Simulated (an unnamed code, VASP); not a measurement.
# Cross-check of Ti32O65 (start site: O_i (6-fold void)) between VASP and the unnamed code, part 2 of 2

Aim: how closely do two programs agree when they are given the same cell, functional and k mesh? Of the first pair: The structure shown is the start of the unnamed-code relaxation below; VASP solves that cell, so the two are compared at the walk's first step.

VASP 6.6.1 and the unnamed code.

So far. Step 5 (unnamed code: relaxation, r2SCAN): This is the run of step 2 again, met here at its other cell.

## 6. VASP: single point, r2SCAN, relaxed atoms in a fixed cell, pair 2

Level of this step: r2SCAN, no spin polarisation; plane waves and PAW (Ti_sv, O) (VASP).

The same cell, functional and mesh now go to VASP, with its own data sets.

File INCAR:

```
SYSTEM = Ti32O65
PREC = Accurate
ENCUT = 580
EDIFF = 1E-06
NELM = 120
ISMEAR = 0
SIGMA = 0.01
LREAL = Auto
ALGO = Normal
METAGGA = R2SCAN
LASPH = .TRUE.
NELECT = 776
NBANDS = 456
LORBIT = 11
LWAVE = .FALSE.
LCHARG = .FALSE.
ISIF = 2
ISYM = 0
GGA_COMPAT = .FALSE.
EFERMI = MIDGAP
LMIXTAU = .TRUE.
NCORE = 2
```

File POSCAR:

```
Ti32O65
1.0
    9.0921830200      0.0000000000      0.0000000000
    0.0000000000     11.0276845300      0.0000000000
    0.0000000000      0.0000000000      9.7892710800
Ti O
32 65
Direct
    0.2115909680      0.3188205936      0.3803881625
    0.0012103427      0.4180297571      0.1172687512
    0.2520302056      0.1653428953      0.1202085974
    0.0000762492      0.0934654846      0.3746951869
[... 1 atom line left out ...]
    0.9991603383      0.4180621898      0.6329233676
    0.2590320335      0.1621358253      0.6336788124
[... 4 atom lines left out ...]
    0.9999947188      0.5879712726      0.3749200385
[... 4 atom lines left out ...]
    0.7890312742      0.3184346759      0.3691500810
[... 1 atom line left out ...]
    0.7411165335      0.1617928807      0.1162840893
[... 3 atom lines left out ...]
    0.7484780839      0.1653540557      0.6296065970
[... 9 atom lines left out ...]
    0.3694248584      0.3099947765      0.0355318050
    0.1172293082      0.4489024646      0.4658241333
    0.3853539886      0.4411665881      0.2913903581
    0.1500431733      0.3214243653      0.1905467520
    0.3648725428      0.1926832571      0.2855439224
    0.1110232017      0.0667431899      0.2063845147
[... 1 atom line left out ...]
    0.1739679820      0.1619521315      0.4654182491
    0.3596765284      0.3099090286      0.5401044976
    0.1154622149      0.4459293883      0.9551962460
[... 1 atom line left out ...]
    0.1356476743      0.3091374429      0.7082916193
[... 1 atom line left out ...]
    0.1172603978      0.0587755665      0.7124402557
[... 1 atom line left out ...]
    0.1355674677      0.1933803182      0.9564792766
[... 1 atom line left out ...]
    0.1130835291      0.9392987403      0.4593242349
[... 3 atom lines left out ...]
    0.1141580857      0.5633282146      0.2093061374
[... 1 atom line left out ...]
    0.1356575857      0.6927444218      0.4600720332
[... 5 atom lines left out ...]
    0.1142022611      0.5627814329      0.7110722039
    0.3870394178      0.5599521900      0.5423528459
[... 1 atom line left out ...]
    0.8650825267      0.3090227087      0.0418654057
    0.6150800466      0.4412896542      0.4585650632
    0.8828705736      0.4493396653      0.2841529912
    0.6409641681      0.3097505422      0.2095917333
    0.8252509242      0.1609032458      0.2849804023
[... 1 atom line left out ...]
    0.8833369045      0.0587030984      0.0375799818
    0.6352923521      0.1928967564      0.4645476911
    0.8515280643      0.3210236278      0.5588583580
[... 1 atom line left out ...]
    0.8849130124      0.4458735992      0.7947312054
    0.6315689862      0.3100910233      0.7141675194
    0.8647361477      0.1932964530      0.7936460084
[... 1 atom line left out ...]
    0.8895160864      0.0667504624      0.5436084806
[... 3 atom lines left out ...]
    0.8874367877      0.9390676526      0.2904993536
[... 1 atom line left out ...]
    0.8646845508      0.6928083204      0.2898782976
    0.6134941666      0.5598063844      0.2076649035
    0.8865226042      0.5627247064      0.0390381767
[... 7 atom lines left out ...]
    0.8864546168      0.5633235486      0.5409383627
[... 1 atom line left out ...]
    0.9999955642      0.2643566137      0.3734757482
```

File KPOINTS:

```
Points of the shifted mesh
1
Reciprocal
 0.2500000000  0.2500000000  0.2500000000 1
```

Potentials, in the order of the species: Ti_sv and O (PBE family, release 64).

The run is started by

```console
$ mpirun -np 8 vasp_std
```

The log of the run:

```text
[banner, memory and clock lines left out]
running    8 mpi-ranks, on    1 nodes
[...]
[... a notice as in an earlier step ...]

 LDA part: xc-table for (None), standard interpolation
 POSCAR, INCAR and KPOINTS ok, starting setup
[...]
entering main loop
       N       E                     dE             d eps       ncg     rms          rms(c)
DAV:   1     0.143992934788E+05    0.14399E+05   -0.40107E+05   912   0.225E+03
DAV:   2     0.204734869566E+04   -0.12352E+05   -0.11885E+05   912   0.716E+02
DAV:   3    -0.122095147689E+04   -0.32683E+04   -0.31467E+04  1088   0.309E+02
DAV:   4    -0.159408223167E+04   -0.37313E+03   -0.37204E+03  1280   0.110E+02
DAV:   5    -0.162439151669E+04   -0.30309E+02   -0.30295E+02  1464   0.256E+01BRMIX: very serious problems
 the old and the new charge density differ
 old charge density:   774.00000 new  776.00001
    0.130E+02
DAV:   6    -0.122661534820E+04    0.39778E+03   -0.13984E+03  1248   0.107E+02    0.466E+01
DAV:   7    -0.114617640375E+04    0.80439E+02   -0.13178E+02  1072   0.218E+01    0.238E+01
DAV:   8    -0.119849633882E+04   -0.52320E+02   -0.17761E+01  1144   0.113E+01    0.668E+00
DAV:   9    -0.108747646095E+04    0.11102E+03   -0.26842E+01   968   0.118E+01    0.777E+00
[...]
DAV:  22    -0.110776581583E+04    0.45064E-05   -0.59711E-06   864   0.698E-03    0.484E-03
DAV:  23    -0.110776581764E+04   -0.18085E-05   -0.42287E-06   800   0.527E-03    0.160E-03
DAV:  24    -0.110776581693E+04    0.70489E-06   -0.11451E-06   552   0.319E-03
   1 F= -.11077658E+04 E0= -.11077658E+04  d E =0.000000E+00
```

Hardware: 8 MPI ranks of Intel Xeon Platinum 8488C (Sapphire Rapids), shared host.

Parts of OUTCAR (step 6):

```text
  FREE ENERGIE OF THE ION-ELECTRON SYSTEM (eV)
  ---------------------------------------------------
  free  energy   TOTEN  =     -1107.7658169315 eV

  energy  without entropy=    -1107.7658169315  energy(sigma->0) =    -1107.76581693
```

The run ends at a pressure of 6.54 GPa, with forces up to 0.16 eV/Å.

## 7. Differences

Compared:

```csv
quantity,unnamed code,VASP,difference
gap on the k mesh (eV),2.263,2.271,-0.008
```

Forces on 7 of the 97 atoms, those with the largest forces and the largest differences (eV/Å; atoms numbered as in POSCAR):

```csv
atom,"unnamed code x, y, z","VASP x, y, z"
Ti1,"0.001, 0.004, -0.002","0.149, 0.029, -0.043"
Ti4,"-0.002, -0.006, 0.004","-0.001, -0.154, 0.007"
Ti5,"0.001, -0.006, -0.001","-0.047, -0.129, 0.004"
Ti17,"0.001, -0.004, 0.003","-0.146, 0.025, 0.044"
Ti18,"0.002, 0.001, -0.002","0.031, 0.092, -0.102"
Ti22,"-0.001, 0.000, 0.001","-0.028, 0.091, 0.104"
O35,"0.000, -0.001, 0.001","-0.099, -0.016, 0.086"
```

The forces differ by 49 meV/Å r.m.s., where the r.m.s. force is 0.002 eV/Å in the unnamed code and 0.050 eV/Å in VASP: the atoms lie near their places of rest in the unnamed code, so a percentage would say little (all taken over all components). A gap on the mesh is an upper bound, since the band edges may lie between its points. The cell carries a charge of -2 e against a uniform background, so its pressure also hangs on how the neutralising background is counted, and in a defect's cell a gap may be the spacing between its levels.

## 8. Results

| Quantity | Value |
| --- | --- |
| r.m.s. force difference (single point, r2SCAN, start cell, pair 1) | 5.5 % of the r.m.s. force |
| r.m.s. force difference (single point, r2SCAN, relaxed atoms in a fixed cell, pair 2) | 49 meV/Å |

The r.m.s. force difference is 49 meV/Å (single point, r2SCAN, relaxed atoms in a fixed cell, pair 2), beyond the 12 meV/Å picked in this series as the mark of a large difference. What causes the difference of the single point, r2SCAN, start cell, pair 1 pair stays open here. What causes the difference of the single point, r2SCAN, relaxed atoms in a fixed cell, pair 2 pair stays open here. How closely two codes agree says nothing of how well the functional describes the real material.

[Lines on the potential files, build, host, timing and source positions are cut from VASP's logs without a mark.]

[Logs are printed without paths, hosts, clocks, repeated set-up lines and the standing remarks that a program may print on its own settings, such as how far it seeks lower states.]

[Hosts, paths, dates, database ids (printed as entryN), source tags and the programs' standing remarks are cut or masked in the printed files.]

[VASP runs that did not converge can be left out without a line of their own.]
